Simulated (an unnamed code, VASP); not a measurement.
# Cross-check of Ga8Sb5P3 (GaP0.40Sb0.60, zinc blende) between VASP and the unnamed code, part 2 of 3

One calculation is typed for both programs; each brings its own data sets. How far apart do they land? The cell is invented: As first built, before any earlier steps moved the atoms or strained the cell (in the runner's words): 1x2x2 conventional cells of the GaSb type (32 atoms: 6 P, 16 Ga, 10 Sb); Sb/P share their sites, the best of 600 random draws by like-pair counts in two shells; start lattice by linear mixing of the end members' cells; atoms moved at random by 0.02 A. It may not be a known or stable phase. Of the first pair: The structure shown is the end of the unnamed-code relaxation below.

VASP 6.6.1 and the unnamed code.

So far: Set-up; the unnamed code: relaxation, PBE.

### Step 3. VASP: single point, PBE, relaxed cell

Level of this step: PBE; plane waves and PAW (P, Ga_d, Sb); invented cell (VASP).

The same cell, functional, mesh and smearing now go to VASP, with its own data sets.

Lines of VASP's logs that name or quote its potential files are left out.

INCAR reads:

```
SYSTEM = Ga8Sb5P3
PREC = Accurate
ENCUT = 500
EDIFF = 1E-06
NELM = 120
ISMEAR = -1
SIGMA = 0.01
LREAL = Auto
ALGO = Normal
GGA = PE
NBANDS = 168
LORBIT = 11
LWAVE = .FALSE.
LCHARG = .FALSE.
ISIF = 2
ISYM = 0
LASPH = .TRUE.
GGA_COMPAT = .FALSE.
EFERMI = MIDGAP
KPAR = 4
```

POSCAR reads:

```
Ga8Sb5P3
1.0
    5.9290400000     -0.0007300000      0.0007100000
   -0.0014600000     11.8968800000     -0.0079500000
    0.0014200000     -0.0079500000     11.8968800000
P Ga Sb
6 16 10
Direct
    0.7490000000      0.1173700000      0.1250200000
    0.7502500000      0.3754600000      0.3747800000
    0.2491300000      0.8774100000      0.1150500000
    0.2490500000      0.6351900000      0.8728100000
    0.7489700000      0.6251900000      0.6328500000
    0.7484000000      0.8679100000      0.8823400000
    0.9802400000      0.9889600000      0.0082200000
    0.9601100000      0.2487300000      0.2485700000
    0.4927200000      0.9981200000      0.2285200000
    0.5210400000      0.2388000000      0.0107000000
    0.0095600000      0.9986300000      0.4996500000
    0.0094800000      0.2506100000      0.7515400000
    0.5219000000      0.9870500000      0.7631900000
    0.5127800000      0.2607700000      0.4894000000
    0.0300100000      0.5121200000      0.9902200000
    0.0298900000      0.7600500000      0.2380600000
    0.5173500000      0.4911300000      0.2591300000
    0.4780000000      0.7589100000      0.9913100000
    0.9601300000      0.5016200000      0.5015600000
    0.9801800000      0.7420300000      0.7612500000
    0.4926900000      0.5217300000      0.7521400000
    0.5209800000      0.7394500000      0.5113700000
    0.2504300000      0.1274400000      0.3659300000
    0.2492500000      0.3722400000      0.1268400000
    0.2510500000      0.1166800000      0.8829900000
    0.2505700000      0.3842700000      0.6227900000
    0.7485100000      0.1246000000      0.6256000000
    0.7498800000      0.3811400000      0.8763800000
    0.2490500000      0.6233800000      0.3779500000
    0.7509600000      0.6296800000      0.1205300000
    0.7498400000      0.8738500000      0.3691000000
    0.2511500000      0.8671900000      0.6335600000
```

KPOINTS reads:

```
Points of the shifted mesh
12
Reciprocal
 0.0000000000  0.2500000000  0.2500000000 1
 0.0000000000  0.2500000000  0.7500000000 1
 0.0000000000  0.7500000000  0.2500000000 1
 0.0000000000  0.7500000000  0.7500000000 1
 0.3333333333  0.2500000000  0.2500000000 1
 0.3333333333  0.2500000000  0.7500000000 1
 0.3333333333  0.7500000000  0.2500000000 1
 0.3333333333  0.7500000000  0.7500000000 1
 0.6666666667  0.2500000000  0.2500000000 1
 0.6666666667  0.2500000000  0.7500000000 1
 0.6666666667  0.7500000000  0.2500000000 1
 0.6666666667  0.7500000000  0.7500000000 1
```

The projector-augmented-wave data sets are P, Ga_d and Sb (PBE family, release 64).

On the command line:

```
$ mpirun -np 4 vasp_std
```

Numbers of over 12 decimals in the logs are rounded to 6 here.

What it wrote:

```text
[banner, memory and clock lines left out]
running    4 mpi-ranks, on    1 nodes
[...]
LDA part: xc-table for (Slater+PW92), standard interpolation
 POSCAR, INCAR and KPOINTS ok, starting setup
[...]
entering main loop
       N       E                     dE             d eps       ncg     rms          rms(c)
DAV:   1     0.320768768657E+04    0.32077E+04   -0.11322E+05  4056   0.222E+03
DAV:   2     0.612220735296E+03   -0.25955E+04   -0.25283E+04  4176   0.636E+02
DAV:   3    -0.510902845059E+02   -0.66331E+03   -0.61716E+03  4832   0.215E+02
DAV:   4    -0.123109193545E+03   -0.72019E+02   -0.69793E+02  4760   0.655E+01
[...]
DAV:  15    -0.127013321745E+03   -0.12280E-04   -0.90689E-05  5336   0.609E-02    0.543E-03
DAV:  16    -0.127013323824E+03   -0.20797E-05   -0.17981E-05  4328   0.336E-02    0.253E-03
DAV:  17    -0.127013324024E+03   -0.19948E-06   -0.53151E-06  3256   0.180E-02
   1 F= -.12701332E+03 E0= -.12701332E+03  d E =-.919035E-12
```

Parts of OUTCAR (step 3):

```text
  Total        0.2437145      0.2357943      0.2624806     -0.0079622      0.0395685      0.0080586
  in kB        0.4653091      0.4501876      0.5011382     -0.0152018      0.0755458      0.0153857
  external PRESSURE =       0.4722116 kB  Pullay stress =       0.0000000 kB

 POSITION                                       TOTAL-FORCE (eV/Angst)
 -----------------------------------------------------------------------------------
      4.44086      1.39480      1.48695        -0.002044     -0.001482      0.013037
      4.44825      4.46328      4.45626        -0.008814     -0.007755      0.005404
      1.47598     10.43734      1.36194        -0.005188      0.000015     -0.011154
      1.47694      7.54966     10.37884        -0.003906      0.007616      0.002869
      4.44066      7.43223      7.52450        -0.003218     -0.004288      0.004575
      4.43728     10.31786     10.49072        -0.000781      0.000413     -0.002326
      5.81045     11.76476      0.09063        -0.003484      0.000969      0.000744
      5.69252      2.95643      2.95591         0.002045      0.004450     -0.001886
      2.92022     11.87234      2.71109         0.001031     -0.001683     -0.008459
      3.08893      2.84051      0.12577         0.006378     -0.007860      0.008830
      0.05593     11.87660      5.93634         0.001180      0.001368     -0.001498
      0.05691      2.97550      8.93900         0.000842      0.000490     -0.000818
      3.09401     11.73637      9.07210         0.001540     -0.008728      0.006462
      3.04061      3.09808      5.82062         0.011535      0.006629     -0.005456
[...]
-----------------------------------------------------------------------------------
    total drift:                               -0.006754     -0.001606      0.006208

  FREE ENERGIE OF THE ION-ELECTRON SYSTEM (eV)
  ---------------------------------------------------
  free  energy   TOTEN  =      -127.0133240239 eV

  energy  without entropy=     -127.0133240239  energy(sigma->0) =     -127.01332402

[... 3 further parts left out ...]
[key lines of the parts left out:]
E-fermi :   4.9964
```

The run ends at a pressure of 0.05 GPa, with forces up to 0.016 eV/Å.

### Step 4. Side by side

Known differences besides the potentials themselves: the data sets hold 388 valence electrons in the unnamed code (on its default PAW (the set named soft_2) files) and 288 in VASP; the cutoff is 520 eV in the unnamed code and 500 eV in VASP (PREC = Accurate, projectors in real space); the unnamed code's pressure holds a Pulay correction, VASP's none. Total energies have different zeros and are not compared.

Both answers:

```
              quantity  unnamed  VASP  difference
        pressure (GPa)   -0.01   0.05       -0.05
gap on the k mesh (eV)   0.534  0.527      +0.007
```

The largest component of a force difference here is 9 meV/Å. A gap on the mesh is an upper bound, since the band edges may lie between its points.

### Step 5. The unnamed code: relaxation, PBEsol

The two programs are compared at the cell with which this relaxation starts, whose forces are those of its first step. The cell compared in this pair holds 801.22 Å³, against 839.17 Å³ for the pair before.

The structure compared here is the start of the unnamed-code relaxation; VASP solves that cell, so the two are compared at the walk's first step.

input.yaml reads:

```yaml
crystal:
  lattice:
    - [5.851, 0.0, 0.0]
    - [0.0, 11.702, 0.0]
    - [0.0, 0.0, 11.702]
  atoms:
    - { symbol: P, position: [0.74089, 0.12603, 0.12457] }
    - { symbol: P, position: [0.74486, 0.37619, 0.37492] }
    - { symbol: P, position: [0.26008, 0.8712, 0.12363] }
    - { symbol: P, position: [0.25017, 0.62435, 0.87611] }
    - { symbol: P, position: [0.75304, 0.62582, 0.62511] }
    - { symbol: P, position: [0.74763, 0.87531, 0.87653] }
    - { symbol: Ga, position: [0.00042, 0.99641, 0.00289] }
    - { symbol: Ga, position: [0.99831, 0.25151, 0.24915] }
    - { symbol: Ga, position: [0.50371, 0.99944, 0.25256] }
    - { symbol: Ga, position: [0.50448, 0.24891, 0.99502] }
    - { symbol: Ga, position: [0.0012, 0.99832, 0.50169] }
    - { symbol: Ga, position: [0.00131, 0.24937, 0.74839] }
    - { symbol: Ga, position: [0.49711, 0.00252, 0.75166] }
    - { symbol: Ga, position: [0.49928, 0.25056, 0.50158] }
    - { symbol: Ga, position: [0.99939, 0.49692, 0.00285] }
    - { symbol: Ga, position: [0.99892, 0.74896, 0.25006] }
    - { symbol: Ga, position: [0.49675, 0.49816, 0.25039] }
    - { symbol: Ga, position: [0.4976, 0.75075, 0.00071] }
    - { symbol: Ga, position: [0.0068, 0.49956, 0.50018] }
    - { symbol: Ga, position: [0.99819, 0.75206, 0.75086] }
    - { symbol: Ga, position: [0.50136, 0.50326, 0.75052] }
    - { symbol: Ga, position: [0.50099, 0.74779, 0.49704] }
    - { symbol: Sb, position: [0.24831, 0.1252, 0.37316] }
    - { symbol: Sb, position: [0.24679, 0.37633, 0.12406] }
    - { symbol: Sb, position: [0.24807, 0.12445, 0.87316] }
    - { symbol: Sb, position: [0.25302, 0.37748, 0.62682] }
    - { symbol: Sb, position: [0.75534, 0.12166, 0.62659] }
    - { symbol: Sb, position: [0.74963, 0.3774, 0.87394] }
    - { symbol: Sb, position: [0.25288, 0.6281, 0.37611] }
    - { symbol: Sb, position: [0.75059, 0.6248, 0.12598] }
    - { symbol: Sb, position: [0.74953, 0.8731, 0.37616] }
    - { symbol: Sb, position: [0.25589, 0.87578, 0.62696] }
kpoints:
  mp_grid: { grid: [3, 2, 2], shift: [0.0, 0.5, 0.5] }
hamiltonian:
  xc: pbesol
scf:
  occupations: { method: fermi_dirac, width: 0.01 }
output:
  forces: true
  stress: true
relax:
  f_tol: 0.02
  max_steps: 45
  cell: { stress_tol: 0.1 }
```

On the command line:

```
$ dft run input.yaml --threads 8 --pin off --max-ram 15360MiB --backend cpu --events-out ev --progress --plain --runs-dir out
```

What it wrote:

```text
[...]
Crystal: 32 atoms, lattice volume = 801.217 Å³
Basis set: ecut = 420 eV, 15715 PW (Γ), exchange–correlation on 80×160×160 points (8 copies of the dense FFT grid, shifted against one another)
Bands: 233, of which v1, the nominal top of the filled ones, is band 194 counted from 1 (193 counted from 0)
Symmetry: 1 space group operations
[...]
- { symbol: Sb, position: [0.250691, 0.116483, 0.883272] }
    - { symbol: Sb, position: [0.250982, 0.384466, 0.622650] }
    - { symbol: Sb, position: [0.748421, 0.124707, 0.625471] }
    - { symbol: Sb, position: [0.749689, 0.381312, 0.876343] }
    - { symbol: Sb, position: [0.248579, 0.623159, 0.378190] }
    - { symbol: Sb, position: [0.750605, 0.629800, 0.120408] }
    - { symbol: Sb, position: [0.749543, 0.873940, 0.368971] }
    - { symbol: Sb, position: [0.251026, 0.866862, 0.633763] }
[key lines of the parts left out:]
SCF converged after 5 iterations
Free energy (F): -128418.296447 eV
Fermi energy:    8.112128 eV
P = ⅓ Tr σ = 0.0042 GPa (0.042 kbar)
```

Elapsed: 2.2 min, on 8 threads of Intel Xeon at 2.70GHz, shared host; peak memory 5 GiB.

### Step 6. VASP: single point, PBEsol, start cell, pair 2

The same cell, functional, mesh and smearing now go to VASP, with its own data sets.

Changes to INCAR since step 3:

```diff
@@ -2,3 +2,3 @@
 PREC = Accurate
-ENCUT = 500
+ENCUT = 400
 EDIFF = 1E-06
@@ -9,3 +9,3 @@
 ALGO = Normal
-GGA = PE
+GGA = PS
 NBANDS = 168
```

POSCAR reads:

```
Ga8Sb5P3
1.0
    5.8510000000      0.0000000000      0.0000000000
    0.0000000000     11.7020000000      0.0000000000
    0.0000000000      0.0000000000     11.7020000000
P Ga Sb
6 16 10
Direct
    0.7408819005      0.1260297385      0.1245684498
    0.7448641258      0.3761921039      0.3749188173
    0.2600752008      0.8712015040      0.1236284396
    0.2501623654      0.6243462656      0.8761066484
    0.7530336695      0.6258160998      0.6251068193
    0.7476328833      0.8753119125      0.8765339258
    0.0004272774      0.9964108699      0.0028883951
    0.9983079815      0.2515125620      0.2491539908
    0.5037087677      0.9994359938      0.2525636643
    0.5044778670      0.2489061699      0.9950179457
    0.0011963767      0.9983165271      0.5016920185
    0.0013160144      0.2493676295      0.7483934370
    0.4971116049      0.0025209366      0.7516578363
    0.4992821740      0.2505640062      0.5015809263
    0.9993847206      0.4969236028      0.0028542130
    0.9989232610      0.7489574432      0.2500598188
    0.4967526918      0.4981627072      0.2503930952
    0.4976072466      0.7507520082      0.0007092805
    0.0068022560      0.4995641771      0.5001794565
    0.9981883439      0.7520594770      0.7508631003
    0.5013672876      0.5032558537      0.7505212784
    0.5009912835      0.7477867031      0.4970432405
    0.2483165271      0.1252008204      0.3731584345
    0.2467954196      0.3763288327      0.1240642625
    0.2480772518      0.1244488122      0.8731584345
    0.2530165784      0.3774824816      0.6268159289
    0.7553409674      0.1216629636      0.6265937447
    0.7496325414      0.3773970261      0.8739360793
    0.2528798496      0.6280977611      0.3761066484
    0.7505896428      0.6247991796      0.1259784652
    0.7495299949      0.8730986156      0.3761579217
    0.2558878824      0.8757819176      0.6269612032
```

KPOINTS is that of step 3.

On the command line:

```
$ mpirun -np 4 vasp_std
```

What it wrote:

```text
[banner, memory and clock lines left out]
running    4 mpi-ranks, on    1 nodes
[...]
|                                                                             |
|               ----> ADVICE to this user running VASP <----                  |
|                                                                             |
|     You enforced a specific xc type in the INCAR file but a different       |
|     [... a line on the potential file left out ...]
|     I HOPE YOU KNOW WHAT YOU ARE DOING!                                     |
|                                                                             |

 LDA part: xc-table for (Slater+PW92), standard interpolation
 POSCAR, INCAR and KPOINTS ok, starting setup
[...]
entering main loop
       N       E                     dE             d eps       ncg     rms          rms(c)
DAV:   1     0.295878724385E+04    0.29588E+04   -0.10052E+05  4112   0.197E+03
DAV:   2     0.451174181436E+03   -0.25076E+04   -0.24528E+04  4432   0.563E+02
DAV:   3    -0.731868834340E+02   -0.52436E+03   -0.47547E+03  4648   0.191E+02
DAV:   4    -0.136559136954E+03   -0.63372E+02   -0.62129E+02  5096   0.620E+01
[...]
DAV:  15    -0.136530352215E+03   -0.16071E-05   -0.18250E-05  4288   0.368E-02    0.247E-03
DAV:  16    -0.136530353381E+03   -0.11654E-05   -0.97895E-06  3976   0.166E-02    0.119E-03
DAV:  17    -0.136530353620E+03   -0.23958E-06   -0.83516E-07  2488   0.731E-03
   1 F= -.13653035E+03 E0= -.13653035E+03  d E =-.201832E-20
```

From OUTCAR (step 6):

```text
  Total        7.0093197      7.6838242      7.1560697      0.2431897      0.5961883      1.5775291
  in kB       14.0163899     15.3651822     14.3098426      0.4863013      1.1921853      3.1545518
  external PRESSURE =      14.5638049 kB  Pullay stress =       0.0000000 kB

 POSITION                                       TOTAL-FORCE (eV/Angst)
 -----------------------------------------------------------------------------------
      4.33490      1.47480      1.45770         0.354044     -0.184467      0.043820
      4.35820      4.40220      4.38730         0.180211     -0.087785      0.079908
      1.52170     10.19480      1.44670        -0.461246      0.329835      0.249960
      1.46370      7.30610     10.25220        -0.131705      0.154825     -0.008772
      4.40600      7.32330      7.31500        -0.089468     -0.018845     -0.004437
      4.37440     10.24290     10.25720        -0.062103     -0.051137      0.031371
      0.00250     11.66000      0.03380        -0.787286     -0.677915      0.763996
      5.84110      2.94320      2.91560        -1.997544     -0.062466      0.035292
      2.94720     11.69540      2.95550        -0.125015      0.070151     -2.087243
      2.95170      2.91270     11.64370         0.456091     -0.747056      1.322058
      0.00700     11.68230      5.87080         0.198175     -0.032664     -0.266634
      0.00770      2.91810      8.75770        -0.101884      0.293203      0.100001
      2.90860      0.02950      8.79590         1.206124     -1.155679      0.857598
      2.92130      2.93210      5.86950         1.019422      0.666242     -0.915438
[...]
-----------------------------------------------------------------------------------
    total drift:                                0.001191      0.002515      0.003009

  FREE ENERGIE OF THE ION-ELECTRON SYSTEM (eV)
  ---------------------------------------------------
  free  energy   TOTEN  =      -136.5303536202 eV

  energy  without entropy=     -136.5303536202  energy(sigma->0) =     -136.53035362

[... 1 part as in an earlier step ...]

[... 2 further parts left out ...]
[key lines of the parts left out:]
E-fermi :   5.2868
```

The run ends at a pressure of 1.46 GPa, with forces up to 2.1 eV/Å.

### Step 7. Comparison

What differs besides the data sets and the points named for the pairs above, as far as they apply: the data sets hold 388 valence electrons in the unnamed code (on its default PAW (the set named soft_2) files) and 288 in VASP; the cutoff is 420 eV in the unnamed code and 400 eV in VASP (PREC = Accurate, projectors in real space); the unnamed code makes its cores anew for this functional, VASP keeps those of its PBE data sets. Total energies have different zeros and are not compared.

Forces on 7 of the 32 atoms, those with the largest forces and the largest differences (eV/Å; atoms numbered as in POSCAR):

```
atom        unnamed x, y, z           VASP x, y, z
 Ga8  -1.981, -0.060, 0.034  -1.998, -0.062, 0.035
 Ga9  -0.124, 0.067, -2.067  -0.125, 0.070, -2.087
Ga13   1.195, -1.144, 0.851   1.206, -1.156, 0.858
Ga15   0.690, 1.375, -1.222   0.694, 1.384, -1.234
Ga19  -2.065, 0.131, -0.123  -2.084, 0.132, -0.125
Ga21  -0.013, 1.970, -0.021  -0.014, 1.988, -0.022
Ga22   0.974, -0.599, 1.672   0.981, -0.603, 1.687
```

The forces differ by 7.2 meV/Å r.m.s., which is 1.0 % of the r.m.s. force of 0.713 eV/Å (both taken over all components).

### Step 8. The unnamed code: relaxation, PBEsol

This run makes the geometry at which the two programs are then compared.

The structure compared here is the end of the unnamed-code relaxation.

This is the run of step 5 again, met here at its other cell.

[end of part 2 of 3]

[Lines on the potential files, build, host, timing and source positions are cut from VASP's logs without a mark.]

[Logs are printed without paths, hosts, clocks, repeated set-up lines and the standing remarks that a program may print on its own settings, such as how far it seeks lower states.]

[Hosts, paths, dates, database ids (printed as entryN), source tags and the programs' standing remarks are cut or masked in the printed files.]

[VASP runs that did not converge can be left out without a line of their own.]
